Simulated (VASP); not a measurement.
# Ta2Se (P4/nmm) in VASP: notebook

The runs below take Ta2Se through relaxation of shape and atoms at fixed volume, single point, with PBEsol.

All numbers are computed with VASP 6.6.1; they aren't measurements. Logs are shortened: lines on timing, memory, paths and dates and some standing lists are left out, and cuts for length are marked.

## Step 1: The cell of the first run

The structure is tetragonal, space group P4/nmm (No. 129). The conventional cell has a = 3.395 Å, b = 3.395 Å, c = 10.208 Å, α = 90.00°, β = 90.00°, γ = 90.00°. Ta (site symmetry 4mm) has 4 Se at 2.70 Å and 9 Ta at 2.91 to 3.40 Å within 3.6 Å. Within 3.7 Å of Ta (site symmetry 4mm) lie 13 Ta at 2.84 to 3.40 Å and 1 Se at 2.87 Å. Se (site symmetry 4mm) has 5 Ta at 2.70 to 2.87 Å and 4 Se at 3.40 Å within 3.6 Å.

## Step 2: Relaxation of shape and atoms at fixed volume, PBEsol (19.61 Å³/atom)

File INCAR:

```
SYSTEM = Ta2Se
PREC = Accurate
ENCUT = 600
EDIFF = 1E-7
ISMEAR = 0
SIGMA = 0.1
LREAL = .False.
LASPH = .True.
NELM = 100
ALGO = Normal
ISIF = 4
LWAVE = .False.
LCHARG = .False.
GGA = PS
IBRION = 2
NSW = 50
EDIFFG = -0.01
```

File KPOINTS:

```
Automatic mesh
0
Gamma
  10 10 4
  0 0 0
```

File POSCAR:

```
Ta2Se
1.0
    3.3954091128      0.0000000000      0.0000000000
    0.0000000000      3.3954091128      0.0000000000
    0.0000000000      0.0000000000     10.2078911421
Ta Se
4 2
Direct
    0.5000000000      0.0000000000      0.7651195869
    0.0000000000      0.5000000000      0.2348804131
    0.5000000000      0.0000000000      0.0743700662
    0.0000000000      0.5000000000      0.9256299338
    0.5000000000      0.0000000000      0.3550846803
    0.0000000000      0.5000000000      0.6449153197
```

Potentials or basis: VASP PAW PBE potentials, release 64 (Ta_pv, Se).

Run with:

```console
> cat potpaw_PBE.64/Ta_pv/POTCAR potpaw_PBE.64/Se/POTCAR > POTCAR
> mpirun -np 1 vasp_std > vasp.out
```

OUTCAR:

```text
SYSTEM = Ta2Se
   PREC = Accurate
   ENCUT = 600
   EDIFF = 1E-7
   ISMEAR = 0
   LREAL = .False.
   LASPH = .True.
   NELM = 100
   ISIF = 4
   GGA = PS
   IBRION = 2
   NSW = 50
   EDIFFG = -0.01

 ion  position               nearest neighbor table
   1  0.500  0.000  0.765-   6 2.70   6 2.70   6 2.70   6 2.70   4 2.91   4 2.91   4 2.91   4 2.91
                             3 3.16
   2  0.000  0.500  0.235-   5 2.70   5 2.70   5 2.70   5 2.70   3 2.91   3 2.91   3 2.91   3 2.91
                             4 3.16
   3  0.500  0.000  0.074-   4 2.84   4 2.84   4 2.84   4 2.84   5 2.87   2 2.91   2 2.91   2 2.91
                             2 2.91   1 3.16
   4  0.000  0.500  0.926-   3 2.84   3 2.84   3 2.84   3 2.84   6 2.87   1 2.91   1 2.91   1 2.91
                             1 2.91   2 3.16
   5  0.500  0.000  0.355-   2 2.70   2 2.70   2 2.70   2 2.70   3 2.87
   6  0.000  0.500  0.645-   1 2.70   1 2.70   1 2.70   1 2.70   4 2.87

  LATTYP: Found a simple tetragonal cell.
 ALAT       =     3.3954091128
 C/A-ratio  =     3.0063803221

  Lattice vectors:

 A1 = (   3.3954091128,   0.0000000000,   0.0000000000)
 A2 = (   0.0000000000,   3.3954091128,   0.0000000000)
 A3 = (   0.0000000000,   0.0000000000,  10.2078911421)

Analysis of symmetry for initial positions (statically):
=====================================================================
 Subroutine PRICEL returns:
 Original cell was already a primitive cell.

 Routine SETGRP: Setting up the symmetry group for a
 simple tetragonal supercell.

 Subroutine GETGRP returns: Found 16 space group operations
 (whereof  8 operations were pure point group operations)
 out of a pool of 16 trial point group operations.

The static configuration has the point symmetry D_2d.
 The point group associated with its full space group is D_4h.

Analysis of symmetry for dynamics (positions and initial velocities):
=====================================================================
 Subroutine PRICEL returns:
 Original cell was already a primitive cell.

 Routine SETGRP: Setting up the symmetry group for a
 simple tetragonal supercell.

 Subroutine GETGRP returns: Found 16 space group operations
 (whereof  8 operations were pure point group operations)
 out of a pool of 16 trial point group operations.

The dynamic configuration has the point symmetry D_2d.
 The point group associated with its full space group is D_4h.

 Subroutine INISYM returns: Found 16 space group operations
 (whereof  8 operations are pure point group operations),
 and found     1 'primitive' translations

----------------------------------------------------------------------------------------

                                     Primitive cell

  volume of cell :     117.6848

  direct lattice vectors                    reciprocal lattice vectors
     3.395409113  0.000000000  0.000000000     0.294515320  0.000000000  0.000000000
     0.000000000  3.395409113  0.000000000     0.000000000  0.294515320  0.000000000
     0.000000000  0.000000000 10.207891142     0.000000000  0.000000000  0.097963427

  length of vectors
     3.395409113  3.395409113 10.207891142     0.294515320  0.294515320  0.097963427

  position of ions in fractional coordinates (direct lattice)
     0.500000000  0.000000000  0.765119587
     0.000000000  0.500000000  0.234880413
     0.500000000  0.000000000  0.074370066
     0.000000000  0.500000000  0.925629934
     0.500000000  0.000000000  0.355084680
     0.000000000  0.500000000  0.644915320

  ion indices of the primitive-cell ions
   primitive index   ion index
                 1           1
                 2           2
                 3           3
                 4           4
                 5           5
                 6           6

----------------------------------------------------------------------------------------

 KPOINTS: Automatic mesh

Automatic generation of k-mesh.
 Grid dimensions read from file:
 generate k-points for:   10   10    4

 Generating k-lattice:

  Cartesian coordinates                     Fractional coordinates (reciprocal lattice)
     0.029451532  0.000000000  0.000000000     0.100000000  0.000000000  0.000000000
     0.000000000  0.029451532  0.000000000     0.000000000  0.100000000  0.000000000
     0.000000000  0.000000000  0.024490857     0.000000000  0.000000000  0.250000000

  Length of vectors
     0.029451532  0.029451532  0.024490857

  Shift w.r.t. Gamma in fractional coordinates (k-lattice)
     0.000000000  0.000000000  0.000000000

 Subroutine IBZKPT returns following result:
 ===========================================

 Found     63 irreducible k-points:

 Following reciprocal coordinates:
            Coordinates               Weight
  0.000000  0.000000  0.000000      1.000000
  0.100000  0.000000  0.000000      4.000000
  0.200000  0.000000  0.000000      4.000000
  0.300000  0.000000  0.000000      4.000000
  0.400000  0.000000  0.000000      4.000000
  0.500000  0.000000  0.000000      2.000000
[... 16 lines left out ...]
  0.100000  0.000000  0.250000      8.000000
  0.200000  0.000000  0.250000      8.000000
 [... further k-points ...]
   k-points           NKPTS =     63   k-points in BZ     NKDIM =     63   number of bands    NBANDS=     33
   number of dos      NEDOS =    301   number of ions     NIONS =      6
   total plane-waves  NPLWV =  65856
   dimension x,y,z NGX =    28 NGY =   28 NGZ =   84
   dimension x,y,z NGXF=    56 NGYF=   56 NGZF=  168
   ions per type =               4   2
   NGX,Y,Z   is equivalent  to a cutoff of  13.71, 13.71, 13.68 a.u.
   NGXF,Y,Z  is equivalent  to a cutoff of  27.42, 27.42, 27.36 a.u.
 SYSTEM =  Ta2Se
   PREC   = accura    normal or accurate (medium, high low for compatibility)
   ISTART =      0    job   : 0-new  1-cont  2-samecut
   ICHARG =      2    charge: 1-file 2-atom 10-const
   ISPIN  =      1    spin polarized calculation?
   LNONCOLLINEAR =      F non collinear calculations
   LSORBIT =      F    spin-orbit coupling
   LASPH  =      T    aspherical Exc in radial PAW
   ENCUT  =  600.0 eV  44.10 Ry    6.64 a.u.   6.78  6.78 20.39*2*pi/ulx,y,z
   NELM   =    100;   NELMIN=  2; NELMDL= -5     # of ELM steps
   EDIFF  = 0.1E-06   stopping-criterion for ELM
   LREAL  =      F    real-space projection
   EDIFFG = -.1E-01   stopping-criterion for IOM
   NSW    =     50    number of steps for IOM
   IBRION =      2    ionic relax: 0-MD 1-quasi-New 2-CG
   NFREE  =      1    steps in history (QN), initial steepest desc. (CG)
   ISIF   =      4    stress and relaxation
   ISYM   =      2    0-nonsym 1-usesym 2-fastsym
   POTIM  = 0.5000    time-step for ionic-motion
   TEBEG  =    0.0;   TEEND  =   0.0 temperature during run
   PSTRESS=    0.0 pullay stress
   NELECT =      56.0000    total number of electrons
   NUPDOWN=      -1.0000    fix difference up-down
   EMIN   =  10.00;   EMAX   =-10.00  energy-range for DOS
   EFERMI =   0.00;   METHOD = LEGACY
   ISMEAR =     0;   SIGMA  =   0.10  broadening in eV -4-tet -1-fermi 0-gaus
   EFERMI_NEDOS =   21; number of points for ismear=-14 and -15
   IALGO  =     38    algorithm
   IMIX   =      4    mixing-type and parameters
     AMIX     =   0.40;   BMIX     =  1.00
     AMIX_MAG =   1.60;   BMIX_MAG =  1.00
  volume/ion in A,a.u.               =      19.61       132.36
  Fermi-wavevector in a.u.,A,eV,Ry     =   1.278098  2.415255 22.225579  1.633534
  Thomas-Fermi vector in A             =   2.410660
   LORBIT       =      0    0 simple, 1 ext, 2 COOP (PROOUT), +10 PAW based schemes
   GGA     = PS    functional components
   LHFCALC =     F    Hartree Fock is set to
   AEXX    =    0.0000 exact exchange contribution
   IVDW    =     0    specifies the selected vdW correction
   LEPSILON=     F    determine dielectric tensor
   LRPA    =     F    only Hartree local field effects (RPA)
 conjugate gradient relaxation of ions
 non-spin polarized calculation
 Gauss-broadening in eV      SIGMA  =   0.10
  energy-cutoff  :      600.00
  volume of cell :      117.68
 maximum number of plane-waves:      3972
 NGX is ok and might be reduce to    28
   NGX = 13   NGY = 13   NGZ = 41

--------------------------------------- Ionic step        1  -------------------------------------------

 number of electron      56.0000003 magnetization

 Free energy of the ion-electron system (eV)
  ---------------------------------------------------
  ext. energy  EPLUGINS =         0.00000000
  ---------------------------------------------------
  free energy    TOTEN  =       -60.71706083 eV

  energy without entropy =      -60.69622791  energy(sigma->0) =      -60.70664437

------------------------ aborting loop because EDIFF is reached ----------------------------------------

  FORCE on cell =-STRESS in cart. coord.  units (eV):
  Direction    XX          YY          ZZ          XY          YZ          ZX
  --------------------------------------------------------------------------------------
  -------------------------------------------------------------------------------------
  Total       -4.1452634     -4.1452634     -3.6151605      0.0000000      0.0000000      0.0000000
  in kB      -56.4342119    -56.4342119    -49.2173149      0.0000000      0.0000000      0.0000000
  external PRESSURE =     -54.0285796 kB  Pullay stress =       0.0000000 kB
[... 305 lines left out ...]
  energy  without entropy=      -60.7338077965  energy(sigma->0) =      -60.74470444

--------------------------------------- Ionic step        9  -------------------------------------------

 number of electron      55.9999997 magnetization

 Free energy of the ion-electron system (eV)
  ---------------------------------------------------
  ext. energy  EPLUGINS =         0.00000000
  ---------------------------------------------------
  free energy    TOTEN  =       -60.75565811 eV

  energy without entropy =      -60.73385842  energy(sigma->0) =      -60.74475827

 E-fermi :   5.7534     XC(G=0): -11.5342

 val. band max:        5.7483837415   @ k =   0.3000   0.2000   0.5000
 cond. band min:       5.7666704418   @ k =   0.3000   0.1000   0.5000
 fundamental gap:      0.0182867002
 Fermi energy:         5.7534389084

 k-point     1 :       0.0000    0.0000    0.0000
  band No.  band energies     occupation
      1     -29.1550      2.00000
      2     -29.1550      2.00000
      3     -29.1326      2.00000
      4     -29.1326      2.00000
      5     -29.0952      2.00000
      6     -29.0404      2.00000
[... 853 lines left out ...]
     32       6.6771      0.00000
     33       6.7555      0.00000

 [... further k-points ...]

------------------------ aborting loop because EDIFF is reached ----------------------------------------

  FORCE on cell =-STRESS in cart. coord.  units (eV):
  Direction    XX          YY          ZZ          XY          YZ          ZX
  --------------------------------------------------------------------------------------
  -------------------------------------------------------------------------------------
  Total       -1.0904603     -1.0904603     -1.0781733      0.0000000      0.0000000     -0.0000000
  in kB      -14.8456833    -14.8456833    -14.6784066      0.0000000      0.0000000     -0.0000000
  external PRESSURE =     -14.7899244 kB  Pullay stress =       0.0000000 kB
[... 21 lines left out ...]
  FREE ENERGIE OF THE ION-ELECTRON SYSTEM (eV)
  ---------------------------------------------------
  free  energy   TOTEN  =       -60.7556581063 eV

  energy  without entropy=      -60.7338584237  energy(sigma->0) =      -60.74475827

 reached required accuracy - stopping structural energy minimisation
```

Run time: 12 min. Hardware: 1 thread of Intel Xeon 6975P-C (Granite Rapids), shared host; peak memory 0.41 GiB.

Results:

```
Free energy                  : -60.7557 eV
Energy gained by relaxing    : 6.4 meV/atom
Ionic steps                  : 9
Pressure after relaxing      : -1.5 GPa
Largest force after relaxing : 0.005 eV/Å
Band gap on the k mesh       : zero (bands 28 and 29 overlap by 0.33 eV)
```

Forces in eV/Å, atoms in the order of the input:
```
Ta   0.000  0.000  0.002
Ta   0.000  0.000 -0.002
Ta   0.000  0.000  0.005
Ta   0.000  0.000 -0.005
Se   0.000  0.000  0.001
Se   0.000  0.000 -0.001
```

Step by step:
```tsv
step	energy change (eV)	largest force (eV/Å)	pressure (GPa)	volume (Å³)
1	0.0000	0.2669	-5.40	117.68
2	-0.0098	0.2089	-4.86	117.68
3	-0.0266	0.2842	-3.18	117.68
4	-0.0280	0.3729	-2.51	117.68
5	-0.0346	0.2042	-2.11	117.68
6	-0.0379	0.0734	-1.58	117.68
7	-0.0379	0.0723	-1.55	117.68
8	-0.0385	0.0228	-1.50	117.68
9	-0.0386	0.0048	-1.48	117.68
```

Final structure:
```yaml
crystal:
  lattice:
    - [3.36656, 0.00000, 0.00000]
    - [0.00000, 3.36656, 0.00000]
    - [0.00000, 0.00000, 10.38359]
  atoms:
    - { symbol: Ta, position: [0.50000, 0.00000, 0.77145] }
    - { symbol: Ta, position: [0.00000, 0.50000, 0.22855] }
    - { symbol: Ta, position: [0.50000, 0.00000, 0.07245] }
    - { symbol: Ta, position: [0.00000, 0.50000, 0.92755] }
    - { symbol: Se, position: [0.50000, 0.00000, 0.34642] }
    - { symbol: Se, position: [0.00000, 0.50000, 0.65358] }
```

Caveat: the PAW data sets were made with another functional, which shifts forces and pressure a little; spin-orbit coupling is left out, which moves the levels of the heavy elements.

## Step 3: Single point, PBEsol, collinear spin

This run uses another cell than the first one, of 18.67 Å³/atom.

File INCAR:

```
PREC     = Accurate       # precision mode
ENCUT    = 520            # plane-wave cutoff, eV
EDIFF    = 1E-6           # SCF threshold, eV
ISMEAR   = 0              # smearing method
SIGMA    = 0.1            # smearing width, eV
LREAL    = F              # projectors in reciprocal space
LASPH    = T              # aspherical terms in the spheres
NELM     = 150            # most SCF steps
ALGO     = Normal         # electronic algorithm
ISIF     = 2              # what is computed and relaxed
LWAVE    = F              # write WAVECAR
LCHARG   = T              # write CHGCAR
ISPIN    = 2              # spin polarisation
MAGMOM   = 1 1 1 1 0 0    # initial moments
LORBIT   = 11             # projections on sites
LMAXMIX  = 4              # l up to which the mixer works
GGA      = PS             # functional
LELF     = T              # ELF
LVHAR    = T            
NBANDS   = 41             # bands
```

File KPOINTS:

```
Automatic mesh
0
Gamma
  6 6 2
```

File POSCAR:

```
Ta2Se
1.0
    3.3750000000      0.0000000000      0.0000000000
    0.0000000000      3.3750000000      0.0000000000
    0.0000000000      0.0000000000      9.8320000000
Ta Se
4 2
Direct
    0.5000000000      0.0000000000      0.7553000000
    0.0000000000      0.5000000000      0.2447000000
    0.5000000000      0.0000000000      0.0776000000
    0.0000000000      0.5000000000      0.9224000000
    0.5000000000      0.0000000000      0.3665000000
    0.0000000000      0.5000000000      0.6335000000
```

Potentials or basis: VASP PAW PBE potentials, release 64 (Ta_pv, Se).

Run with:

```console
> cat potpaw_PBE.64/Ta_pv/POTCAR potpaw_PBE.64/Se/POTCAR > POTCAR
> mpirun -np 1 vasp_std > vasp.out
```

It took 2.7 min on 1 thread of AMD EPYC 9R45 (Zen 5), shared host; peak memory 0.33 GiB.

The run converged. Its results:

```yaml
Free_energy: -60.7755 eV
Pressure: -2.5 GPa
Largest_force: 0.279 eV/Å
Band_gap_on_the_k_mesh: zero (filled and empty bands overlap)
Net_moment: 0.00 μB per cell
Valence_electrons_inside_the_program's_atomic_spheres: Ta 8.86, 8.93 (each value once); Se 3.90
```

Forces in eV/Å, atoms in the order of the input:
```
Ta   0.000  0.000  0.279
Ta   0.000  0.000 -0.279
Ta   0.000  0.000 -0.186
Ta   0.000  0.000  0.186
Se   0.000  0.000 -0.082
Se   0.000  0.000  0.082
```

Stress tensor (GPa, compression positive):
```
-2.34  0.00  0.00
 0.00 -2.34  0.00
 0.00  0.00 -2.91
```

Levels at points of the mesh, in eV from the Fermi level:
Spin up:
```
           k point  band 25  band 26  band 27  band 28  band 29  band 30  band 31  band 32
(0.00, 0.00, 0.00)    -1.24    -0.14     0.17     0.17     0.39     0.39     0.67     1.25
(0.50, 0.00, 0.00)    -1.38    -1.38    -1.19    -1.19     0.56     0.56     1.25     1.25
(0.50, 0.50, 0.00)    -1.91    -1.91    -0.38    -0.38     1.28     1.28     2.75     2.75
(0.00, 0.00, 0.50)    -1.20    -0.13     0.17     0.17     0.38     0.38     0.66     0.88
(0.50, 0.00, 0.50)    -1.42    -1.42    -1.01    -1.01     0.76     0.76     1.49     1.49
(0.50, 0.50, 0.50)    -1.90    -1.90    -0.35    -0.35     0.73     0.73     2.81     2.81
```
Spin down:
```
           k point  band 25  band 26  band 27  band 28  band 29  band 30  band 31  band 32
(0.00, 0.00, 0.00)    -1.24    -0.14     0.17     0.17     0.39     0.39     0.67     1.25
(0.50, 0.00, 0.00)    -1.38    -1.38    -1.19    -1.19     0.56     0.56     1.25     1.25
(0.50, 0.50, 0.00)    -1.91    -1.91    -0.38    -0.38     1.28     1.28     2.75     2.75
(0.00, 0.00, 0.50)    -1.20    -0.13     0.17     0.17     0.38     0.38     0.66     0.88
(0.50, 0.00, 0.50)    -1.42    -1.42    -1.01    -1.01     0.76     0.76     1.49     1.49
(0.50, 0.50, 0.50)    -1.90    -1.90    -0.35    -0.35     0.73     0.73     2.81     2.81
```

Caveat: the PAW data sets were made with another functional, which shifts forces and pressure a little; spin-orbit coupling is left out, which moves the levels of the heavy elements.

The gap in the log of VASP goes by the Fermi energy; the results here count the filled bands.